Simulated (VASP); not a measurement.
# ScTc3 (P1) in VASP: single point with PBEsol+D4

Aim: the single point of ScTc3 with PBEsol+D4.

All numbers are computed with VASP 6.6.1; they aren't measurements. Logs are shortened: lines on timing, memory, paths and dates and some standing lists are left out, and cuts for length are marked.

### Step 1. The cell of the first run

The typed cell holds 4 atoms: a = 4.418 Å, b = 4.418 Å, c = 4.418 Å, α = 60.00°, β = 60.00°, γ = 60.00°.

### Step 2. Single point, PBEsol+D4

INCAR reads:

```
  ALGO = Normal
  EDIFF = 1E-7
  ENCUT = 520
  GGA = PS
  ISIF = 2
  ISMEAR = -1
  IVDW = 13
  LASPH = T
  LCHARG = F
  LREAL = F
  LWAVE = F
  NBANDS = 33
  NELM = 80
  PREC = Accurate
  SIGMA = 0.1
```

KPOINTS reads:

```
k-points
0
Gamma
  4 4 4
```

POSCAR reads:

```
ScTc3
1.0
    0.0000000000      3.1239900000      3.1239900000
    3.1239900000      0.0000000000      3.1239900000
    3.1239900000      3.1239900000      0.0000000000
Sc Tc
1 3
Direct
    0.9637100000      0.0061800000      0.9898900000
    0.2540200000      0.2631800000      0.2482500000
    0.7506200000      0.7580000000      0.7299100000
    0.4943900000      0.5136200000      0.4764700000
```

Potentials or basis: VASP PAW PBE potentials, release 64 (Sc_sv, Tc_pv).

Command:

```bash
$ cat potpaw_PBE.64/Sc_sv/POTCAR potpaw_PBE.64/Tc_pv/POTCAR > POTCAR
$ mpirun -np 1 vasp_std > vasp.out
```

OUTCAR:

```text
EDIFF = 1E-7
   ENCUT = 520
   GGA = PS
   ISIF = 2
   ISMEAR = -1
   IVDW = 13
   LASPH = T
   LREAL = F
   NELM = 80
   PREC = Accurate

 ion  position               nearest neighbor table
   1  0.964  0.006  0.990-   2 2.57   3 2.60   3 2.67   2 2.68   2 2.69   3 2.72   3 2.84   2 2.91
                             4 3.01   4 3.07   4 3.11   4 3.15   4 3.18   4 3.24
   2  0.254  0.263  0.248-   1 2.57   4 2.59   1 2.68   1 2.69   4 2.71   4 2.74   4 2.79   1 2.91
                             3 3.05   3 3.06   3 3.10   3 3.15   3 3.19   3 3.20
   3  0.751  0.758  0.730-   1 2.60   1 2.67   4 2.68   4 2.69   1 2.72   4 2.72   4 2.73   1 2.84
                             2 3.05   2 3.06   2 3.10   2 3.15   2 3.19   2 3.20
   4  0.494  0.514  0.476-   2 2.59   3 2.68   3 2.69   2 2.71   3 2.72   3 2.73   2 2.74   2 2.79
                             1 3.01   1 3.07   1 3.11   1 3.15   1 3.18   1 3.24

  LATTYP: Found a face centered cubic cell.
 ALAT       =     6.2479800000

  Lattice vectors:

 A1 = (   0.0000000000,   3.1239900000,   3.1239900000)
 A2 = (   3.1239900000,   0.0000000000,   3.1239900000)
 A3 = (   3.1239900000,   3.1239900000,   0.0000000000)

Analysis of symmetry for initial positions (statically):
=====================================================================
 Subroutine PRICEL returns:
 Original cell was already a primitive cell.

 Routine SETGRP: Setting up the symmetry group for a
 face centered cubic supercell.

 Subroutine GETGRP returns: Found  1 space group operations
 (whereof  1 operations were pure point group operations)
 out of a pool of 48 trial point group operations.

The static configuration has the point symmetry C_1 .

Analysis of symmetry for dynamics (positions and initial velocities):
=====================================================================
 Subroutine PRICEL returns:
 Original cell was already a primitive cell.

 Routine SETGRP: Setting up the symmetry group for a
 face centered cubic supercell.

 Subroutine GETGRP returns: Found  1 space group operations
 (whereof  1 operations were pure point group operations)
 out of a pool of 48 trial point group operations.

The dynamic configuration has the point symmetry C_1 .

 Subroutine INISYM returns: Found  1 space group operations
 (whereof  1 operations are pure point group operations),
 and found     1 'primitive' translations

----------------------------------------------------------------------------------------

                                     Primitive cell

  volume of cell :      60.9760

  direct lattice vectors                    reciprocal lattice vectors
     0.000000000  3.123990000  3.123990000    -0.160051729  0.160051729  0.160051729
     3.123990000  0.000000000  3.123990000     0.160051729 -0.160051729  0.160051729
     3.123990000  3.123990000  0.000000000     0.160051729  0.160051729 -0.160051729

  length of vectors
     4.417989027  4.417989027  4.417989027     0.277217726  0.277217726  0.277217726

  position of ions in fractional coordinates (direct lattice)
     0.963710000  0.006180000  0.989890000
     0.254020000  0.263180000  0.248250000
     0.750620000  0.758000000  0.729910000
     0.494390000  0.513620000  0.476470000

  ion indices of the primitive-cell ions
   primitive index   ion index
                 1           1
                 2           2
                 3           3
                 4           4

----------------------------------------------------------------------------------------

 KPOINTS: k-points

Automatic generation of k-mesh.
 Grid dimensions read from file:
 generate k-points for:    4    4    4

 Generating k-lattice:

  Cartesian coordinates                     Fractional coordinates (reciprocal lattice)
    -0.040012932  0.040012932  0.040012932     0.250000000  0.000000000  0.000000000
     0.040012932 -0.040012932  0.040012932     0.000000000  0.250000000  0.000000000
     0.040012932  0.040012932 -0.040012932     0.000000000  0.000000000  0.250000000

  Length of vectors
     0.069304431  0.069304431  0.069304431

  Shift w.r.t. Gamma in fractional coordinates (k-lattice)
     0.000000000  0.000000000  0.000000000

 Subroutine IBZKPT returns following result:
 ===========================================

 Found     36 irreducible k-points:

 Following reciprocal coordinates:
            Coordinates               Weight
  0.000000  0.000000  0.000000      1.000000
  0.250000  0.000000  0.000000      2.000000
  0.000000  0.250000  0.000000      2.000000
  0.000000  0.000000  0.250000      2.000000
  0.250000  0.250000  0.250000      2.000000
  0.500000  0.000000  0.000000      1.000000
[... 16 lines left out ...]
  0.250000  0.500000  0.500000      2.000000
  0.500000  0.000000  0.250000      2.000000
 [... further k-points ...]
   k-points           NKPTS =     36   k-points in BZ     NKDIM =     36   number of bands    NBANDS=     33
   number of dos      NEDOS =    301   number of ions     NIONS =      4
   total plane-waves  NPLWV =  46656
   dimension x,y,z NGX =    36 NGY =   36 NGZ =   36
   dimension x,y,z NGXF=    72 NGYF=   72 NGZF=   72
   ions per type =               1   3
   NGX,Y,Z   is equivalent  to a cutoff of  13.55, 13.55, 13.55 a.u.
   NGXF,Y,Z  is equivalent  to a cutoff of  27.09, 27.09, 27.09 a.u.
 SYSTEM =  unknown system
   PREC   = accura    normal or accurate (medium, high low for compatibility)
   ISTART =      0    job   : 0-new  1-cont  2-samecut
   ICHARG =      2    charge: 1-file 2-atom 10-const
   ISPIN  =      1    spin polarized calculation?
   LNONCOLLINEAR =      F non collinear calculations
   LSORBIT =      F    spin-orbit coupling
   LASPH  =      T    aspherical Exc in radial PAW
   ENCUT  =  520.0 eV  38.22 Ry    6.18 a.u.   8.21  8.21  8.21*2*pi/ulx,y,z
   NELM   =     80;   NELMIN=  2; NELMDL= -5     # of ELM steps
   EDIFF  = 0.1E-06   stopping-criterion for ELM
   LREAL  =      F    real-space projection
   EDIFFG = 0.1E-05   stopping-criterion for IOM
   NSW    =      0    number of steps for IOM
   IBRION =     -1    ionic relax: 0-MD 1-quasi-New 2-CG
   NFREE  =      0    steps in history (QN), initial steepest desc. (CG)
   ISIF   =      2    stress and relaxation
   ISYM   =      2    0-nonsym 1-usesym 2-fastsym
   POTIM  = 0.5000    time-step for ionic-motion
   TEBEG  =    0.0;   TEEND  =   0.0 temperature during run
   PSTRESS=    0.0 pullay stress
   NELECT =      50.0000    total number of electrons
   NUPDOWN=      -1.0000    fix difference up-down
   EMIN   =  10.00;   EMAX   =-10.00  energy-range for DOS
   EFERMI =   0.00;   METHOD = LEGACY
   ISMEAR =    -1;   SIGMA  =   0.10  broadening in eV -4-tet -1-fermi 0-gaus
   EFERMI_NEDOS =   21; number of points for ismear=-14 and -15
   IALGO  =     38    algorithm
   IMIX   =      4    mixing-type and parameters
     AMIX     =   0.40;   BMIX     =  1.00
     AMIX_MAG =   1.60;   BMIX_MAG =  1.00
  volume/ion in A,a.u.               =      15.24       102.87
  Fermi-wavevector in a.u.,A,eV,Ry     =   1.532305  2.895636 31.945913  2.347958
  Thomas-Fermi vector in A             =   2.639529
   LORBIT       =      0    0 simple, 1 ext, 2 COOP (PROOUT), +10 PAW based schemes
   GGA     = PS    functional components
   LHFCALC =     F    Hartree Fock is set to
   AEXX    =    0.0000 exact exchange contribution
   IVDW    =    13    specifies the selected vdW correction
   LEPSILON=     F    determine dielectric tensor
   LRPA    =     F    only Hartree local field effects (RPA)
 non-spin polarized calculation
  energy-cutoff  :      520.00
  volume of cell :       60.98
 maximum number of plane-waves:      1676
 NGX is ok and might be reduce to    36
   NGX = 17   NGY = 17   NGZ = 17

 number of electron      50.0000000 magnetization

 Free energy of the ion-electron system (eV)
  ---------------------------------------------------
  ext. energy  EPLUGINS =         0.00000000
  ---------------------------------------------------
  free energy    TOTEN  =       -40.52858862 eV

  energy without entropy =      -40.43763792  energy(sigma->0) =      -40.48311327

 E-fermi :  10.4860     XC(G=0): -13.2142

 val. band max:       10.4798379785   @ k =   0.5000   0.5000   0.0000
 cond. band min:      10.5226411189   @ k =   0.5000   0.0000   0.5000
 fundamental gap:      0.0428031404
 Fermi energy:        10.4860177872

 k-point     1 :       0.0000    0.0000    0.0000
  band No.  band energies     occupation
      1     -37.5187      2.00000
      2     -28.9845      2.00000
      3     -28.9111      2.00000
      4     -28.8965      2.00000
      5     -28.2713      2.00000
      6     -28.2666      2.00000
[... 25 lines left out ...]
     32      14.8321      0.00000
     33      14.8488      0.00000

 k-point     2 :       0.2500    0.0000    0.0000
  band No.  band energies     occupation
      1     -37.5217      2.00000
      2     -29.0046      2.00000
      3     -28.9268      2.00000
      4     -28.9108      2.00000
      5     -28.2443      2.00000
      6     -28.2198      2.00000
[... 25 lines left out ...]
     32      14.1182      0.00000
     33      14.7262      0.00000

 k-point     3 :       0.0000    0.2500    0.0000
  band No.  band energies     occupation
      1     -37.5217      2.00000
      2     -29.0043      2.00000
      3     -28.9255      2.00000
      4     -28.9119      2.00000
      5     -28.2475      2.00000
      6     -28.2208      2.00000
[... 25 lines left out ...]
     32      14.1696      0.00000
     33      14.7028      0.00000

 k-point     4 :       0.0000    0.0000    0.2500
  band No.  band energies     occupation
      1     -37.5219      2.00000
      2     -29.0044      2.00000
      3     -28.9300      2.00000
      4     -28.9064      2.00000
      5     -28.2470      2.00000
      6     -28.2187      2.00000
[... 673 lines left out ...]
     32      13.5361      0.00000
     33      14.5227      0.00000

 k-point    23 :       0.2500    0.5000    0.5000
  band No.  band energies     occupation
      1     -37.5252      2.00000
      2     -29.0158      2.00000
      3     -28.9776      2.00000
      4     -28.9055      2.00000
      5     -28.2519      2.00000
      6     -28.1561      2.00000
[... 25 lines left out ...]
     32      13.6187      0.00000
     33      14.4313      0.00000

 k-point    24 :       0.5000    0.0000    0.2500
  band No.  band energies     occupation
      1     -37.5254      2.00000
      2     -29.0416      2.00000
      3     -28.9645      2.00000
      4     -28.8917      2.00000
      5     -28.2550      2.00000
      6     -28.1598      2.00000
[... 25 lines left out ...]
     32      13.7624      0.00000
     33      14.4912      0.00000

 [... further k-points ...]

------------------------ aborting loop because EDIFF is reached ----------------------------------------

  DFT-D4 for vdW energy calculation

  Edisp (eV):   -1.24766

  FORCE on cell =-STRESS in cart. coord.  units (eV):
  Direction    XX          YY          ZZ          XY          YZ          ZX
  --------------------------------------------------------------------------------------
  -------------------------------------------------------------------------------------
  Total      -2.38797    -2.54085    -2.40888    -0.08935    -0.16697    -0.24399
  in kB     -62.74527   -66.76216   -63.29453    -2.34780    -4.38716    -6.41110
  external pressure =      -64.27 kB  Pullay stress =        0.00 kB

 VOLUME and BASIS-vectors are now :
 -----------------------------------------------------------------------------
  energy-cutoff  :      520.00
  volume of cell :       60.98
      direct lattice vectors                 reciprocal lattice vectors
     0.000000000  3.123990000  3.123990000    -0.160051729  0.160051729  0.160051729
     3.123990000  0.000000000  3.123990000     0.160051729 -0.160051729  0.160051729
     3.123990000  3.123990000  0.000000000     0.160051729  0.160051729 -0.160051729

 POSITION                                       TOTAL-FORCE (eV/Angst)
 -----------------------------------------------------------------------------------
      3.11171      6.10303      3.02993        -0.075742      0.955242      1.342011
      1.59770      1.56909      1.61573        -0.499826     -0.991226     -0.656739
      4.64822      4.62516      4.71291         0.445822      0.095034     -0.235531
      3.09303      3.03296      3.14901         0.129746     -0.059050     -0.449741
 -----------------------------------------------------------------------------------
    total drift:                               -0.000058      0.000162      0.000044

  FREE ENERGIE OF THE ION-ELECTRON SYSTEM (eV)
  ---------------------------------------------------
  free  energy   TOTEN  =       -41.7762511092 eV

  energy  without entropy=      -41.6853004106  energy(sigma->0) =      -41.73077576
```

Run time: 85 s. Hardware: 1 thread of Intel Xeon Platinum 8259CL at 2.50GHz (Skylake/Cascade Lake), shared host; peak memory 0.23 GiB.

Results:

- Free energy: -41.7763 eV
- Pressure: -6.4 GPa
- Largest force: 1.649 eV/Å
- Band gap on the k mesh: zero (bands 25 and 26 overlap by 0.52 eV)
- Dispersion energy per atom: -0.312 eV

Forces in eV/Å, atoms in the order of the input:
```
Sc  -0.076  0.955  1.342
Tc  -0.500 -0.991 -0.657
Tc   0.446  0.095 -0.236
Tc   0.130 -0.059 -0.450
```

Levels at points of the mesh, in eV from the Fermi level:
```tsv
k point	band 22	band 23	band 24	band 25	band 26	band 27	band 28	band 29
(0.00, 0.00, 0.00)	-2.57	-0.54	-0.33	-0.28	0.80	0.84	1.57	1.57
(0.50, 0.00, 0.00)	-2.42	-1.90	-1.75	-1.68	0.65	0.79	1.27	1.47
(0.00, 0.50, 0.00)	-2.39	-1.94	-1.75	-1.74	0.67	0.80	1.32	1.51
(0.00, 0.00, 0.50)	-2.38	-2.01	-1.84	-1.82	0.64	0.75	1.33	1.43
(0.50, 0.50, 0.50)	-2.50	-1.66	-1.62	-1.48	0.76	0.78	1.38	1.52
(0.50, 0.50, 0.00)	-1.00	-0.83	-0.01	0.42	0.48	0.74	1.39	1.56
(0.00, 0.50, 0.50)	-1.04	-0.85	-0.05	0.44	0.52	0.79	1.36	1.53
(0.50, 0.00, 0.50)	-1.00	-0.93	0.04	0.38	0.46	0.75	1.43	1.54
```

Caveat: the k points lie up to 0.44 Å⁻¹ apart, too coarse for converged energies and pressures of a metal; the PAW data sets were made with another functional, which shifts forces and pressure a little.
